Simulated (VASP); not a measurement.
# Ta12N19 (a cell with a defect) in VASP: a series of runs, part 2 of 2

VASP 6.6.1.

**3. Single point, r2SCAN**

Input file POSCAR:

```
Ta12N19
1.0
    1.9387053243     -5.1062032507      0.0000000000
    3.8774106485     10.2124065013      0.0000000000
    0.0000000000      0.0000000000     10.2351147877
Ta N
12 19
Direct
    0.1910220568      0.3961582656      0.2494178054
    0.8652161900      0.0690188270      0.4414762293
    0.1396409146      0.4351286073      0.5618926673
    0.1373164937      0.4323196956      0.9406363035
    0.7997321774      0.0988743070      0.7505801141
    0.8667106537      0.0668814952      0.0610378118
    0.1862300720      0.8968174345      0.2502726767
    0.8718293966      0.5662817180      0.4358924142
    0.1595174557      0.9471077886      0.5581129985
    0.1294460844      0.9318302021      0.9389033266
    0.8163016703      0.5992227235      0.7537573963
    0.8719258155      0.5691595880      0.0624114673
    0.0306314501      0.4663274362      0.3818894542
    0.6950634011      0.1654512698      0.5736916611
    0.3130084155      0.3494116351      0.4326384900
    0.6904022581      0.1534223532      0.9250343938
    0.2539164429      0.3887084008      0.7452494871
    0.3070571571      0.3449384617      0.0742676479
    0.0526163883      0.4769426027      0.1203863859
    0.9488659573      0.0225341028      0.8801457745
    0.7600763369      0.1153464482      0.2534405727
    0.9220795569      0.0106457300      0.6197097718
    0.0292267278      0.9713677462      0.3798922656
    0.2874304364      0.8447716235      0.4356338166
    0.6966022028      0.6528199913      0.9291003808
    0.2225973211      0.8793295495      0.7429033203
    0.3067356135      0.8469826188      0.0750403382
    0.0397094272      0.9727659975      0.1196994900
    0.9554980592      0.5226069017      0.8814436351
    0.7664563223      0.6153030766      0.2510668995
    0.9903784626      0.5430116052      0.6187562762
```

Input file INCAR.step1:

```
SYSTEM = Ta12N19
ALGO = Normal
EDIFF = 1E-5
ENCUT = 580
GGA = PE
GGA_COMPAT = .FALSE.
ISMEAR = -1
LASPH = .TRUE.
LCHARG = .FALSE.
LREAL = Auto
LWAVE = .TRUE.
NBANDS = 134
NELECT = 226.0
NELM = 120
PREC = Accurate
SIGMA = 0.01
```

Input file INCAR.step2:

```
SYSTEM = Ta12N19
ALGO = Normal
EDIFF = 1E-6
ENCUT = 580
GGA_COMPAT = .FALSE.
ISIF = 2
ISMEAR = -1
ISTART = 1
LASPH = .TRUE.
LCHARG = .FALSE.
LMIXTAU = .TRUE.
LREAL = Auto
LWAVE = .FALSE.
METAGGA = R2SCAN
NBANDS = 134
NELECT = 226.0
NELM = 120
PREC = Accurate
SIGMA = 0.01
```

Input file KPOINTS:

```
Automatic mesh
0
Gamma
  1 1 1
  0.25 0.25 0.25
```

Potentials or basis: VASP PAW PBE potentials, release 64 (Ta_pv, N).

Launch:

```sh
> cat potpaw_PBE.64/Ta_pv/POTCAR potpaw_PBE.64/N/POTCAR > POTCAR
> cp INCAR.step1 INCAR
> mpirun -np 1 vasp_std > vasp.out
> cp INCAR.step2 INCAR
> mpirun -np 1 vasp_std > vasp.out
```

OUTCAR:

```text
SYSTEM = Ta12N19
   EDIFF = 1E-6
   ENCUT = 580
   ISIF = 2
   ISMEAR = -1
   ISTART = 1
   LASPH = .TRUE.
   LREAL = Auto
   METAGGA = R2SCAN
   NELECT = 226.0
   NELM = 120
   PREC = Accurate

 ion  position               nearest neighbor table
   1  0.191  0.396  0.249-  19 2.02  21 2.04  13 2.05  30 2.09  18 2.11  15 2.17   6 3.20   2 3.21
                             4 3.23  12 3.25   8 3.25   3 3.27
   2  0.865  0.069  0.441-  23 1.94  22 2.03  15 2.04  24 2.10  21 2.17  14 2.30   9 3.00   1 3.21
                             9 3.22   5 3.23   7 3.27   3 3.29
   3  0.140  0.435  0.562-  31 1.96  14 1.97  13 2.04  17 2.15  15 2.20   8 3.00   5 3.24   1 3.27
                             2 3.29  11 3.29   8 3.34
[... 530 lines left out ...]
  in kB      -41.6366764     -7.8602866     -2.3145683      2.9250213      0.6294373      0.4898840
  external PRESSURE =     -17.2705104 kB  Pullay stress =       0.0000000 kB

 VOLUME and BASIS-vectors are now :
 -----------------------------------------------------------------------------
  energy-cutoff  :      580.00
  volume of cell :      405.29
      direct lattice vectors                 reciprocal lattice vectors
     1.938705324 -5.106203251  0.000000000     0.257904073 -0.097920113  0.000000000
     3.877410649 10.212406501  0.000000000     0.128952037  0.048960057  0.000000000
     0.000000000  0.000000000 10.235114788     0.000000000  0.000000000  0.097702861

 POSITION                                       TOTAL-FORCE (eV/Angst)
 -----------------------------------------------------------------------------------
      1.90640      3.07033      2.55282        -0.021429      0.131566     -0.012335
      1.94501     -3.71312      4.51856        -0.018746     -0.344504     -0.108310
      1.95789      3.73068      5.75104         0.138475      0.181153      0.107093
      1.94250      3.71386      9.62752         0.004604      0.158050     -0.008332
      1.93382     -3.07385      7.68227         0.077668     -0.197136      0.059039
      1.93962     -3.74258      0.62473        -0.042024     -0.169720      0.068518
[... 23 lines left out ...]
      3.87172      2.37004      2.56970        -0.032063      0.078012      0.007544
      4.02553      0.48838      6.33304        -0.042680      0.028659     -0.029754
 -----------------------------------------------------------------------------------
    total drift:                               -0.000697      0.001013      0.000835

  FREE ENERGIE OF THE ION-ELECTRON SYSTEM (eV)
  ---------------------------------------------------
  free  energy   TOTEN  =      -800.2198200610 eV

  energy  without entropy=     -800.2198200610  energy(sigma->0) =     -800.21982006
```

Wall time 9.8 min (1 thread of Intel Xeon 6975P-C (Granite Rapids), shared host); peak memory 0.83 GiB.

Results:

| Property | Result |
| --- | --- |
| Free energy | -800.2198 eV |
| Largest force | 0.362 eV/Å |

Forces in eV/Å, atoms in the order of the input:
```
Ta  -0.021  0.132 -0.012
Ta  -0.019 -0.345 -0.108
Ta   0.138  0.181  0.107
Ta   0.005  0.158 -0.008
Ta   0.078 -0.197  0.059
Ta  -0.042 -0.170  0.069
Ta   0.039  0.196 -0.026
Ta  -0.058 -0.113  0.052
Ta  -0.279  0.121  0.161
Ta  -0.060  0.137 -0.003
Ta  -0.036 -0.105 -0.131
Ta  -0.032 -0.262  0.075
N    0.109 -0.011  0.007
N   -0.134 -0.054  0.051
N    0.097 -0.028 -0.009
N    0.047  0.029 -0.076
N   -0.050 -0.049 -0.028
N   -0.014 -0.068  0.012
N   -0.019  0.064 -0.087
N    0.020  0.053  0.077
N   -0.051  0.079 -0.011
N   -0.003  0.066 -0.076
N    0.023  0.073  0.041
N    0.153 -0.008 -0.047
N    0.105  0.087 -0.018
N    0.060 -0.032  0.003
N   -0.016 -0.052 -0.037
N    0.006  0.003 -0.108
N    0.028  0.006  0.097
N   -0.032  0.078  0.008
N   -0.043  0.029 -0.030
```

Caveat: the k points lie up to 1.23 Å⁻¹ apart; the cell carries a net charge on a neutralising background, which shifts energy and pressure; the cell is charged against a uniform background, so pressure and absolute levels hang on convention; the PAW data sets were made with another functional, which shifts forces and pressure a little; spin-orbit coupling is left out, which moves the levels of the heavy elements.

**4. Single point, r2SCAN**

Input file POSCAR:

```
Ta12N19
1.0
    1.9387053243     -5.1062032507      0.0000000000
    3.8774106485     10.2124065013      0.0000000000
    0.0000000000      0.0000000000     10.2351147877
Ta N
12 19
Direct
    0.1931580279      0.3948771533      0.2476924234
    0.8599380278      0.0661476325      0.4361576874
    0.1058109794      0.4189147704      0.5644493790
    0.1434076454      0.4291628082      0.9463935592
    0.8060912805      0.0974443026      0.7538482410
    0.8624006176      0.0631601582      0.0604926684
    0.1849299970      0.8975414098      0.2494072808
    0.8853925664      0.5656228953      0.4259888292
    0.1601061965      0.9516644577      0.5612163681
    0.1266574697      0.9281081188      0.9402105310
    0.8335385028      0.5927771623      0.7629109953
    0.8745886083      0.5687819677      0.0661517281
    0.0907292203      0.4909003337      0.3800883085
    0.6727818552      0.1658040177      0.5738415597
    0.3182682755      0.3559441733      0.4398830947
    0.6858058128      0.1511774209      0.9204506572
    0.2685157862      0.3914807779      0.7343353462
    0.3079927783      0.3430609180      0.0735767147
    0.0332548599      0.4642769746      0.1204437069
    0.9465685724      0.0203265232      0.8792147343
    0.7578110491      0.1146373145      0.2540168733
    0.9132526786      0.0112729370      0.6157085064
    0.0270233348      0.9720795559      0.3784121040
    0.2747832349      0.8428536549      0.4397240416
    0.6967897986      0.6492519360      0.9292367582
    0.2091384832      0.8700655942      0.7347923383
    0.3058514146      0.8473686045      0.0745317034
    0.0313303078      0.9680186489      0.1180760039
    0.9944016866      0.5356346649      0.8851201484
    0.7686812218      0.6149117616      0.2489548775
    0.9667525547      0.5376373140      0.6111530906
```

Input file INCAR.step1:

```
SYSTEM = Ta12N19
PREC = Accurate ; ENCUT = 580
ISMEAR = -1 ; SIGMA = 0.01
LREAL = Auto ; LASPH = .TRUE.
NELM = 120 ; NELECT = 224.0
NBANDS = 134 ; GGA = PE
ALGO = Normal ; EDIFF = 1E-5
LWAVE = .TRUE. ; LCHARG = .FALSE.
GGA_COMPAT = .FALSE.
```

Input file INCAR.step2:

```
SYSTEM = Ta12N19
PREC = Accurate ; ENCUT = 580
EDIFF = 1E-6 ; ISMEAR = -1
SIGMA = 0.01 ; LREAL = Auto
LASPH = .TRUE. ; NELM = 120
ALGO = Normal ; ISIF = 2
LWAVE = .FALSE. ; LCHARG = .FALSE.
METAGGA = R2SCAN ; LMIXTAU = .TRUE.
NELECT = 224.0 ; NBANDS = 134
ISTART = 1 ; GGA_COMPAT = .FALSE.
```

KPOINTS is that of step 3.

Potentials or basis: VASP PAW PBE potentials, release 64 (Ta_pv, N).

Launch:

```sh
> cat potpaw_PBE.64/Ta_pv/POTCAR potpaw_PBE.64/N/POTCAR > POTCAR
> cp INCAR.step1 INCAR
> mpirun -np 1 vasp_std > vasp.out
> cp INCAR.step2 INCAR
> mpirun -np 1 vasp_std > vasp.out
```

OUTCAR:

```text
SYSTEM = Ta12N19
   PREC = Accurate
   ENCUT = 580
   EDIFF = 1E-6
   ISMEAR = -1
   LREAL = Auto
   LASPH = .TRUE.
   NELM = 120
   ISIF = 2
   METAGGA = R2SCAN
   NELECT = 224.0
   ISTART = 1

 ion  position               nearest neighbor table
   1  0.193  0.395  0.248-  19 2.01  13 2.03  21 2.03  30 2.09  18 2.10  15 2.23   4 3.14   2 3.19
                             6 3.20  12 3.21   8 3.25   3 3.32
   2  0.860  0.066  0.436-  23 1.91  22 2.02  15 2.11  24 2.12  21 2.12  14 2.43   9 2.99   1 3.19
                             7 3.24   3 3.26   9 3.27   5 3.31
   3  0.106  0.419  0.564-  14 1.86  31 1.99  13 2.07  17 2.07  15 2.15   8 2.99   5 3.19   2 3.26
[... 528 lines left out ...]
  Total      -24.2338010    -12.7913744    -10.0039439      1.5495679     -0.0718368     -0.2197112
  in kB      -95.8008826    -50.5667663    -39.5475168      6.1257403     -0.2839848     -0.8685607
  external PRESSURE =     -61.9717219 kB  Pullay stress =       0.0000000 kB

 VOLUME and BASIS-vectors are now :
 -----------------------------------------------------------------------------
  energy-cutoff  :      580.00
  volume of cell :      405.29
      direct lattice vectors                 reciprocal lattice vectors
     1.938705324 -5.106203251  0.000000000     0.257904073 -0.097920113  0.000000000
     3.877410649 10.212406501  0.000000000     0.128952037  0.048960057  0.000000000
     0.000000000  0.000000000 10.235114788     0.000000000  0.000000000  0.097702861

 POSITION                                       TOTAL-FORCE (eV/Angst)
 -----------------------------------------------------------------------------------
      1.90558      3.04634      2.53516         0.096934      0.153148      0.005754
      1.92365     -3.71549      4.46412         0.043486     -0.280432     -0.039472
      1.82944      3.73784      5.77720        -0.022751      0.136519      0.114338
      1.94207      3.65052      9.68645        -0.028031      0.127466     -0.062342
      1.94061     -3.12093      7.71572        -0.049787     -0.192322      0.005745
      1.91684     -3.75858      0.61915        -0.038379     -0.171759      0.086862
[... 23 lines left out ...]
      3.87451      2.35469      2.54808        -0.056252      0.017977      0.029336
      3.95889      0.55414      6.25522        -0.044334      0.020019     -0.031643
 -----------------------------------------------------------------------------------
    total drift:                                0.000261      0.000842      0.004869

  FREE ENERGIE OF THE ION-ELECTRON SYSTEM (eV)
  ---------------------------------------------------
  free  energy   TOTEN  =      -809.2293716331 eV

  energy  without entropy=     -809.2293716331  energy(sigma->0) =     -809.22937163
```

It took 9.7 min on 1 thread of Intel Xeon 6975P-C (Granite Rapids), shared host; peak memory 0.83 GiB.

What came out:

```yaml
Free_energy: -809.2294 eV
Largest_force: 0.287 eV/Å
```

Forces on the atoms (eV/Å):
```
Ta   0.097  0.153  0.006
Ta   0.043 -0.280 -0.039
Ta  -0.023  0.137  0.114
Ta  -0.028  0.127 -0.062
Ta  -0.050 -0.192  0.006
Ta  -0.038 -0.172  0.087
Ta   0.088  0.227 -0.053
Ta   0.047 -0.197 -0.052
Ta   0.007  0.240  0.114
Ta  -0.133  0.161 -0.061
Ta  -0.003 -0.158  0.057
Ta  -0.041 -0.159  0.022
N    0.010  0.054  0.015
N   -0.031  0.031  0.003
N   -0.007 -0.054  0.005
N    0.150 -0.005 -0.060
N    0.083 -0.051 -0.016
N   -0.054 -0.047 -0.017
N    0.028  0.033 -0.028
N    0.024  0.077  0.038
N   -0.040  0.038  0.015
N   -0.035 -0.047 -0.042
N   -0.020  0.034  0.064
N   -0.021 -0.010 -0.029
N    0.128  0.024  0.013
N   -0.041 -0.012 -0.002
N   -0.024 -0.057 -0.015
N    0.024 -0.011 -0.091
N   -0.041  0.079  0.011
N   -0.056  0.018  0.029
N   -0.044  0.020 -0.032
```

Levels at points of the mesh, in eV from the Fermi level:
```
           k point  band 109  band 110  band 111  band 112  band 113  band 114  band 115  band 116
(0.25, 0.25, 0.25)     -0.84     -0.75     -0.54     -0.46      1.38      2.10      2.40      2.51
```

Caveat: the k points lie up to 1.23 Å⁻¹ apart; the cell carries a net charge on a neutralising background, which shifts energy and pressure; the cell is charged against a uniform background, so pressure and absolute levels hang on convention; the PAW data sets were made with another functional, which shifts forces and pressure a little; spin-orbit coupling is left out, which moves the levels of the heavy elements.
